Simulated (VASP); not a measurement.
# Cd3Pd (Pm-3m) in VASP: a series of runs

Runs on Cd3Pd. Level: r2SCAN. Tasks: single point, relaxation of cell and atoms.

All numbers are computed with VASP 6.6.1; they aren't measurements. Logs are shortened: lines on timing, memory, paths and dates and some standing lists are left out, and cuts for length are marked.

### 1 The cell of the first run

The structure is cubic, space group Pm-3m (No. 221). Conventional cell: a = 4.200 Å, b = 4.200 Å, c = 4.200 Å, α = 90.00°, β = 90.00°, γ = 90.00°. Around Cd (site symmetry 4/mmm) lie 8 Cd at 2.97 Å and 4 Pd at 2.97 Å. Pd (site symmetry m-3m) has 12 Cd at 2.97 Å as nearest neighbours.

The cell comes from a database or a generator and needn't be the stable form of this composition.

### 2 Single point, r2SCAN (cell and atoms relaxed by PAW)

Contents of POSCAR:

```
Cd3Pd
1.0
    4.1998875566      0.0000000000      0.0000000000
    0.0000000000      4.1998875566      0.0000000000
    0.0000000000      0.0000000000      4.1998875566
Cd Pd
3 1
Direct
    0.0000000000      0.5000000000      0.5000000000
    0.5000000000      0.0000000000      0.5000000000
    0.5000000000      0.5000000000      0.0000000000
    0.0000000000      0.0000000000      0.0000000000
```

Contents of INCAR.step1:

```
SYSTEM = Cd3Pd
ALGO = Normal
EDIFF = 1E-4
ENCUT = 520
GGA = PE
ISMEAR = -1
LASPH = .True.
LCHARG = .False.
LREAL = .False.
LWAVE = .True.
NBANDS = 31
NELM = 100
PREC = Accurate
SIGMA = 0.05
```

Contents of INCAR.step2:

```
SYSTEM = Cd3Pd
ALGO = Normal
EDIFF = 1E-6
ENCUT = 520
ISIF = 2
ISMEAR = -1
ISTART = 1
LASPH = .True.
LCHARG = .False.
LMIXTAU = .True.
LREAL = .False.
LWAVE = .False.
METAGGA = R2SCAN
NBANDS = 31
NELM = 100
PREC = Accurate
SIGMA = 0.05
```

Contents of KPOINTS:

```
k-points
0
Gamma
  8 8 8
  0 0 0
```

Potentials or basis: VASP PAW PBE potentials, release 64 (Cd, Pd).

Started as:

```sh
$ cat potpaw_PBE.64/Cd/POTCAR potpaw_PBE.64/Pd/POTCAR > POTCAR
$ cp INCAR.step1 INCAR
$ mpirun -np 1 vasp_std > vasp.out
$ cp INCAR.step2 INCAR
$ mpirun -np 1 vasp_std > vasp.out
```

OUTCAR:

```text
SYSTEM = Cd3Pd
   EDIFF = 1E-6
   ENCUT = 520
   ISIF = 2
   ISMEAR = -1
   ISTART = 1
   LASPH = .True.
   LREAL = .False.
   METAGGA = R2SCAN
   NELM = 100
   PREC = Accurate

 ion  position               nearest neighbor table
   1  0.000  0.500  0.500-   2 2.97   3 2.97   4 2.97   3 2.97   4 2.97   2 2.97   4 2.97   4 2.97
                             2 2.97   3 2.97   3 2.97   2 2.97
   2  0.500  0.000  0.500-   1 2.97   3 2.97   4 2.97   3 2.97   4 2.97   1 2.97   3 2.97   3 2.97
                             1 2.97   4 2.97   4 2.97   1 2.97
   3  0.500  0.500  0.000-   1 2.97   2 2.97   4 2.97   1 2.97   2 2.97   2 2.97   4 2.97   2 2.97
                             1 2.97   4 2.97   1 2.97   4 2.97
   4  0.000  0.000  0.000-   1 2.97   2 2.97   3 2.97   1 2.97   2 2.97   1 2.97   3 2.97   1 2.97
                             2 2.97   3 2.97   2 2.97   3 2.97

  LATTYP: Found a simple cubic cell.
 ALAT       =     4.1998875566

  Lattice vectors:

 A1 = (   4.1998875566,   0.0000000000,   0.0000000000)
 A2 = (   0.0000000000,   4.1998875566,   0.0000000000)
 A3 = (   0.0000000000,   0.0000000000,   4.1998875566)

Analysis of symmetry for initial positions (statically):
=====================================================================
 Subroutine PRICEL returns:
 Original cell was already a primitive cell.

 Routine SETGRP: Setting up the symmetry group for a
 simple cubic supercell.

 Subroutine GETGRP returns: Found 48 space group operations
 (whereof 48 operations were pure point group operations)
 out of a pool of 48 trial point group operations.

The static configuration has the point symmetry O_h .

Analysis of symmetry for dynamics (positions and initial velocities):
=====================================================================
 Subroutine PRICEL returns:
 Original cell was already a primitive cell.

 Routine SETGRP: Setting up the symmetry group for a
 simple cubic supercell.

 Subroutine GETGRP returns: Found 48 space group operations
 (whereof 48 operations were pure point group operations)
 out of a pool of 48 trial point group operations.

The dynamic configuration has the point symmetry O_h .

 Subroutine INISYM returns: Found 48 space group operations
 (whereof 48 operations are pure point group operations),
 and found     1 'primitive' translations

----------------------------------------------------------------------------------------

                                     Primitive cell

  volume of cell :      74.0820

  direct lattice vectors                    reciprocal lattice vectors
     4.199887557  0.000000000  0.000000000     0.238101613  0.000000000  0.000000000
     0.000000000  4.199887557  0.000000000     0.000000000  0.238101613  0.000000000
     0.000000000  0.000000000  4.199887557     0.000000000  0.000000000  0.238101613

  length of vectors
     4.199887557  4.199887557  4.199887557     0.238101613  0.238101613  0.238101613

  position of ions in fractional coordinates (direct lattice)
     0.000000000  0.500000000  0.500000000
     0.500000000  0.000000000  0.500000000
     0.500000000  0.500000000  0.000000000
     0.000000000  0.000000000  0.000000000

  ion indices of the primitive-cell ions
   primitive index   ion index
                 1           1
                 2           2
                 3           3
                 4           4

----------------------------------------------------------------------------------------

 KPOINTS: k-points

Automatic generation of k-mesh.
 Grid dimensions read from file:
 generate k-points for:    8    8    8

 Generating k-lattice:

  Cartesian coordinates                     Fractional coordinates (reciprocal lattice)
     0.029762702  0.000000000  0.000000000     0.125000000  0.000000000  0.000000000
     0.000000000  0.029762702  0.000000000     0.000000000  0.125000000  0.000000000
     0.000000000  0.000000000  0.029762702     0.000000000  0.000000000  0.125000000

  Length of vectors
     0.029762702  0.029762702  0.029762702

  Shift w.r.t. Gamma in fractional coordinates (k-lattice)
     0.000000000  0.000000000  0.000000000

 Subroutine IBZKPT returns following result:
 ===========================================

 Found     35 irreducible k-points:

 Following reciprocal coordinates:
            Coordinates               Weight
  0.000000  0.000000  0.000000      1.000000
  0.125000  0.000000  0.000000      6.000000
  0.250000  0.000000  0.000000      6.000000
  0.375000  0.000000  0.000000      6.000000
  0.500000  0.000000  0.000000      3.000000
  0.125000  0.125000  0.000000     12.000000
[... 16 lines left out ...]
  0.375000  0.375000  0.125000     24.000000
  0.500000  0.375000  0.125000     24.000000
 [... further k-points ...]
   k-points           NKPTS =     35   k-points in BZ     NKDIM =     35   number of bands    NBANDS=     31
   number of dos      NEDOS =    301   number of ions     NIONS =      4
   total plane-waves  NPLWV =  32768
   dimension x,y,z NGX =    32 NGY =   32 NGZ =   32
   dimension x,y,z NGXF=    64 NGYF=   64 NGZF=   64
   ions per type =               3   1
   NGX,Y,Z   is equivalent  to a cutoff of  12.67, 12.67, 12.67 a.u.
   NGXF,Y,Z  is equivalent  to a cutoff of  25.33, 25.33, 25.33 a.u.
 SYSTEM =  Cd3Pd
   PREC   = accura    normal or accurate (medium, high low for compatibility)
   ISTART =      1    job   : 0-new  1-cont  2-samecut
   ICHARG =      0    charge: 1-file 2-atom 10-const
   ISPIN  =      1    spin polarized calculation?
   LNONCOLLINEAR =      F non collinear calculations
   LSORBIT =      F    spin-orbit coupling
   LASPH  =      T    aspherical Exc in radial PAW
   ENCUT  =  520.0 eV  38.22 Ry    6.18 a.u.   7.81  7.81  7.81*2*pi/ulx,y,z
   NELM   =    100;   NELMIN=  2; NELMDL=  0     # of ELM steps
   EDIFF  = 0.1E-05   stopping-criterion for ELM
   LREAL  =      F    real-space projection
[... 7 lines left out ...]
   TEBEG  =    0.0;   TEEND  =   0.0 temperature during run
   PSTRESS=    0.0 pullay stress
   NELECT =      46.0000    total number of electrons
   NUPDOWN=      -1.0000    fix difference up-down
   EMIN   =  10.00;   EMAX   =-10.00  energy-range for DOS
   EFERMI =   0.00;   METHOD = LEGACY
   ISMEAR =    -1;   SIGMA  =   0.05  broadening in eV -4-tet -1-fermi 0-gaus
   EFERMI_NEDOS =   21; number of points for ismear=-14 and -15
   IALGO  =     38    algorithm
   IMIX   =      4    mixing-type and parameters
     AMIX     =   0.40;   BMIX     =  1.00
     AMIX_MAG =   1.60;   BMIX_MAG =  1.00
  volume/ion in A,a.u.               =      18.52       124.98
  Fermi-wavevector in a.u.,A,eV,Ry     =   1.396657  2.639299 26.540217  1.950651
  Thomas-Fermi vector in A             =   2.519990
   LORBIT       =      0    0 simple, 1 ext, 2 COOP (PROOUT), +10 PAW based schemes
   METAGGA = R2SCAN    functional components
   LHFCALC =     F    Hartree Fock is set to
   AEXX    =    0.0000 exact exchange contribution
   IVDW    =     0    specifies the selected vdW correction
   LEPSILON=     F    determine dielectric tensor
   LRPA    =     F    only Hartree local field effects (RPA)
 non-spin polarized calculation
  energy-cutoff  :      520.00
  volume of cell :       74.08
 maximum number of plane-waves:      2012
 NGX is ok and might be reduce to    32
   NGX = 15   NGY = 15   NGZ = 15

 number of electron      46.0000047 magnetization

 Free energy of the ion-electron system (eV)
  ---------------------------------------------------
  ext. energy  EPLUGINS =         0.00000000
  ---------------------------------------------------
  free energy    TOTEN  =       -84.19700720 eV

  energy without entropy =      -84.18636988  energy(sigma->0) =      -84.19168854

 E-fermi :   4.7121     XC(G=0): -12.7312

 val. band max:        4.6933055282   @ k =   0.2500   0.1250   0.0000
 cond. band min:       4.8257689345   @ k =   0.3750   0.3750   0.0000
 fundamental gap:      0.1324634064
 Fermi energy:         4.7121298662

 k-point     1 :       0.0000    0.0000    0.0000
  band No.  band energies     occupation
      1      -6.0231      2.00000
      2      -5.7402      2.00000
      3      -5.7402      2.00000
      4      -5.7402      2.00000
      5      -5.3802      2.00000
      6      -5.3802      2.00000
[... 23 lines left out ...]
     30      13.1678      0.00000
     31      14.1421      0.00000

 k-point     2 :       0.1250    0.0000    0.0000
  band No.  band energies     occupation
      1      -5.9627      2.00000
      2      -5.7202      2.00000
      3      -5.6871      2.00000
      4      -5.6871      2.00000
      5      -5.3560      2.00000
      6      -5.3247      2.00000
[... 23 lines left out ...]
     30      12.8207      0.00000
     31      13.4387      0.00000

 k-point     3 :       0.2500    0.0000    0.0000
  band No.  band energies     occupation
      1      -5.8009      2.00000
      2      -5.6684      2.00000
      3      -5.5318      2.00000
      4      -5.5318      2.00000
      5      -5.2978      2.00000
      6      -5.1734      2.00000
[... 23 lines left out ...]
     30      12.1268      0.00000
     31      12.5518      0.00000

 k-point     4 :       0.3750    0.0000    0.0000
  band No.  band energies     occupation
      1      -5.6101      2.00000
      2      -5.6005      2.00000
      3      -5.2899      2.00000
      4      -5.2899      2.00000
      5      -5.2291      2.00000
      6      -4.9778      2.00000
[... 635 lines left out ...]
     30      13.1045      0.00000
     31      14.1423      0.00000

 k-point    23 :       0.3750    0.3750    0.1250
  band No.  band energies     occupation
      1      -5.4798      2.00000
      2      -5.3044      2.00000
      3      -5.1999      2.00000
      4      -5.1396      2.00000
      5      -5.0974      2.00000
      6      -5.0359      2.00000
[... 23 lines left out ...]
     30      14.0663      0.00000
     31      14.4183      0.00000

 k-point    24 :       0.5000    0.3750    0.1250
  band No.  band energies     occupation
      1      -5.3998      2.00000
      2      -5.3060      2.00000
      3      -5.2448      2.00000
      4      -5.1621      2.00000
      5      -5.0147      2.00000
      6      -4.9648      2.00000
[... 23 lines left out ...]
     30      13.4506      0.00000
     31      14.8560      0.00000

 [... further k-points ...]

------------------------ aborting loop because EDIFF is reached ----------------------------------------

  FORCE on cell =-STRESS in cart. coord.  units (eV):
  Direction    XX          YY          ZZ          XY          YZ          ZX
  --------------------------------------------------------------------------------------
  -------------------------------------------------------------------------------------
  Total        0.3350443      0.3350443      0.3350443     -0.0000000      0.0000000      0.0000000
  in kB        7.2460254      7.2460254      7.2460254     -0.0000000      0.0000000      0.0000000
  external PRESSURE =       7.2460254 kB  Pullay stress =       0.0000000 kB

 VOLUME and BASIS-vectors are now :
 -----------------------------------------------------------------------------
  energy-cutoff  :      520.00
  volume of cell :       74.08
      direct lattice vectors                 reciprocal lattice vectors
     4.199887557  0.000000000  0.000000000     0.238101613  0.000000000  0.000000000
     0.000000000  4.199887557  0.000000000     0.000000000  0.238101613  0.000000000
     0.000000000  0.000000000  4.199887557     0.000000000  0.000000000  0.238101613

 POSITION                                       TOTAL-FORCE (eV/Angst)
 -----------------------------------------------------------------------------------
      0.00000      2.09994      2.09994         0.000000      0.000000      0.000000
      2.09994      0.00000      2.09994         0.000000      0.000000      0.000000
      2.09994      2.09994      0.00000         0.000000      0.000000      0.000000
      0.00000      0.00000      0.00000         0.000000      0.000000      0.000000
 -----------------------------------------------------------------------------------
    total drift:                                0.000000     -0.000000     -0.000000

  FREE ENERGIE OF THE ION-ELECTRON SYSTEM (eV)
  ---------------------------------------------------
  free  energy   TOTEN  =       -84.1970072011 eV

  energy  without entropy=      -84.1863698816  energy(sigma->0) =      -84.19168854
```

Run time: 2.1 min. Hardware: 1 thread of AMD EPYC 9R45 (Zen 5), shared host; peak memory 0.19 GiB.

Results:

- Free energy: -84.1970 eV
- Pressure: 0.7 GPa
- Band gap on the k mesh: none (metal or under the smearing width)

Levels at points of the mesh, in eV from the Fermi level:
| k point | band 19 | band 20 | band 21 | band 22 | band 23 | band 24 | band 25 | band 26 | band 27 | band 28 |
| --- | --- | --- | --- | --- | --- | --- | --- | --- | --- | --- |
| (0.00, 0.00, 0.00) | -2.37 | -2.37 | -2.37 | -0.26 | -0.26 | -0.26 | 3.85 | 3.85 | 4.30 | 8.46 |
| (0.50, 0.00, 0.00) | -3.18 | -3.13 | -2.43 | -2.41 | 3.59 | 3.59 | 3.65 | 3.81 | 3.81 | 5.26 |
| (0.50, 0.50, 0.00) | -3.76 | -3.00 | -3.00 | -2.51 | -1.42 | -1.25 | 5.67 | 6.43 | 6.74 | 6.74 |
| (0.50, 0.50, 0.50) | -2.90 | -2.33 | -2.33 | -1.81 | -1.81 | -1.81 | 1.00 | 1.00 | 1.00 | 1.92 |

Caveat: the PAW data sets were made with another functional, which shifts forces and pressure a little.

### 3 Relaxation of cell and atoms, r2SCAN (cell and atoms relaxed by PAW)

Contents of POSCAR:

```
Cd3Pd
1.0
    4.2084790200      0.0000000000      0.0000000000
    0.0000000000      4.2084790200      0.0000000000
    0.0000000000      0.0000000000      4.2084790200
Cd Pd
3 1
Direct
    0.0000000000      0.5000000000      0.5000000000
    0.5000000000      0.0000000000      0.5000000000
    0.5000000000      0.5000000000      0.0000000000
    0.0000000000      0.0000000000      0.0000000000
```

Contents of INCAR.step1:

```
SYSTEM = Cd3Pd
ALGO = Normal ; EDIFF = 1E-4
ENCUT = 600 ; GGA = PE
ISMEAR = -1 ; LASPH = .True.
LCHARG = .False. ; LREAL = .False.
LWAVE = .True. ; NELM = 100
PREC = Accurate ; SIGMA = 0.05
```

Contents of INCAR.step2:

```
SYSTEM = Cd3Pd
ALGO = Normal ; EDIFF = 1E-6
EDIFFG = -0.002 ; ENCUT = 600
IBRION = 2 ; ISIF = 3
ISMEAR = -1 ; ISTART = 1
LASPH = .True. ; LCHARG = .False.
LMIXTAU = .True. ; LREAL = .False.
LWAVE = .False. ; METAGGA = R2SCAN
NELM = 100 ; NSW = 100
PREC = Accurate ; SIGMA = 0.05
```

KPOINTS is that of step 2.

Potentials or basis: VASP PAW PBE potentials, release 64 (Cd, Pd).

Started as:

```sh
$ cat potpaw_PBE.64/Cd/POTCAR potpaw_PBE.64/Pd/POTCAR > POTCAR
$ cp INCAR.step1 INCAR
$ mpirun -np 1 vasp_std > vasp.out
$ cp INCAR.step2 INCAR
$ mpirun -np 1 vasp_std > vasp.out
```

OUTCAR:

```text
SYSTEM = Cd3Pd
   EDIFF = 1E-6
   EDIFFG = -0.002
   ENCUT = 600
   IBRION = 2
   ISIF = 3
   ISMEAR = -1
   ISTART = 1
   LASPH = .True.
   LREAL = .False.
   METAGGA = R2SCAN
   NELM = 100
   NSW = 100
   PREC = Accurate

 ion  position               nearest neighbor table
   1  0.000  0.500  0.500-   2 2.98   3 2.98   4 2.98   3 2.98   4 2.98   2 2.98   4 2.98   4 2.98
                             2 2.98   3 2.98   3 2.98   2 2.98
   2  0.500  0.000  0.500-   1 2.98   3 2.98   4 2.98   3 2.98   4 2.98   1 2.98   3 2.98   3 2.98
                             1 2.98   4 2.98   4 2.98   1 2.98
   3  0.500  0.500  0.000-   1 2.98   2 2.98   4 2.98   1 2.98   2 2.98   2 2.98   4 2.98   2 2.98
                             1 2.98   4 2.98   1 2.98   4 2.98
   4  0.000  0.000  0.000-   1 2.98   2 2.98   3 2.98   1 2.98   2 2.98   1 2.98   3 2.98   1 2.98
[... 274 lines left out ...]
  free energy    TOTEN  =       -84.19733916 eV

  energy without entropy =      -84.18658166  energy(sigma->0) =      -84.19196041

 E-fermi :   4.6512     XC(G=0): -12.6882

 val. band max:        4.6322921396   @ k =   0.2500   0.1250   0.0000
 cond. band min:       4.7596572032   @ k =   0.3750   0.3750   0.0000
 fundamental gap:      0.1273650636
 Fermi energy:         4.6512074903

 k-point     1 :       0.0000    0.0000    0.0000
  band No.  band energies     occupation
      1      -6.0498      2.00000
      2      -5.7724      2.00000
      3      -5.7724      2.00000
      4      -5.7724      2.00000
      5      -5.4143      2.00000
      6      -5.4143      2.00000
[... 709 lines left out ...]
     26       8.6833      0.00000
     27      10.3506      0.00000

 [... further k-points ...]

------------------------ aborting loop because EDIFF is reached ----------------------------------------

  FORCE on cell =-STRESS in cart. coord.  units (eV):
  Direction    XX          YY          ZZ          XY          YZ          ZX
  --------------------------------------------------------------------------------------
  -------------------------------------------------------------------------------------
  Total       -0.0021224     -0.0021224     -0.0021224     -0.0000000     -0.0000000      0.0000000
  in kB       -0.0456032     -0.0456032     -0.0456032     -0.0000000     -0.0000000      0.0000000
  external PRESSURE =      -0.0456032 kB  Pullay stress =       0.0000000 kB
[... 19 lines left out ...]
  FREE ENERGIE OF THE ION-ELECTRON SYSTEM (eV)
  ---------------------------------------------------
  free  energy   TOTEN  =       -84.1973391611 eV

  energy  without entropy=      -84.1865816581  energy(sigma->0) =      -84.19196041

 reached required accuracy - stopping structural energy minimisation
```

OUTCAR.step1:

```text
SYSTEM = Cd3Pd
   EDIFF = 1E-4
   ENCUT = 600
   GGA = PE
   ISMEAR = -1
   LASPH = .True.
[... 953 lines left out ...]
      2.10424      0.00000      2.10424         0.000000      0.000000      0.000000
      2.10424      2.10424      0.00000         0.000000      0.000000      0.000000
      0.00000      0.00000      0.00000         0.000000      0.000000      0.000000
 -----------------------------------------------------------------------------------
    total drift:                                0.000000      0.000000      0.000000

  FREE ENERGIE OF THE ION-ELECTRON SYSTEM (eV)
  ---------------------------------------------------
  free  energy   TOTEN  =        -8.2717674457 eV

  energy  without entropy=       -8.2599498133  energy(sigma->0) =       -8.26585863
```

OSZICAR.step1:

```text
N       E                     dE             d eps       ncg     rms          rms(c)
DAV:   1     0.399264588806E+03    0.39926E+03   -0.26583E+04  1890   0.192E+03
DAV:   2     0.446892634277E+01   -0.39480E+03   -0.38227E+03  1932   0.465E+02
DAV:   3    -0.874727593676E+01   -0.13216E+02   -0.13068E+02  2054   0.960E+01
DAV:   4    -0.884057356879E+01   -0.93298E-01   -0.93243E-01  2010   0.679E+00
DAV:   5    -0.884138608463E+01   -0.81252E-03   -0.81249E-03  2016   0.719E-01    0.785E+00
DAV:   6    -0.835952029436E+01    0.48187E+00   -0.21185E+00  2083   0.151E+01    0.732E+00
DAV:   7    -0.829643152303E+01    0.63089E-01   -0.48136E-01  1947   0.471E+00    0.400E+00
DAV:   8    -0.827345486086E+01    0.22977E-01   -0.11122E-01  1950   0.246E+00    0.135E+00
DAV:   9    -0.827184169552E+01    0.16132E-02   -0.17244E-02  1944   0.142E+00    0.147E-01
DAV:  10    -0.827176744575E+01    0.74250E-04   -0.65818E-04  1651   0.162E-01
   1 F= -.82717674E+01 E0= -.82658586E+01  d E =-.118176E-01
```

It took 7.1 min on 1 thread of AMD EPYC 9R45 (Zen 5), shared host; peak memory 0.24 GiB.

What came out:

| Item | Value |
| --- | --- |
| Free energy | -84.1973 eV |
| Relaxed volume | 18.64 Å³/atom |
| Relaxed cell | a = 4.209 Å, b = 4.209 Å, c = 4.209 Å, α = 90.00°, β = 90.00°, γ = 90.00° |
| Space group after relaxing (to 0.05 Å) | Pm-3m (No. 221) |
| Energy gained by relaxing | 0.0 meV/atom |
| Ionic steps | 3 |
| Pressure after relaxing | 0.0 GPa |
| Band gap on the k mesh | none (metal or under the smearing width) |

Final structure:
```
Cd Pd
1.0
     4.20903    0.00000    0.00000
     0.00000    4.20903    0.00000
     0.00000    0.00000    4.20903
Cd Pd
3 1
Direct
  0.00000 0.50000 0.50000
  0.50000 0.00000 0.50000
  0.50000 0.50000 0.00000
  0.00000 0.00000 0.00000
```

Caveat: the PAW data sets were made with another functional, which shifts forces and pressure a little.
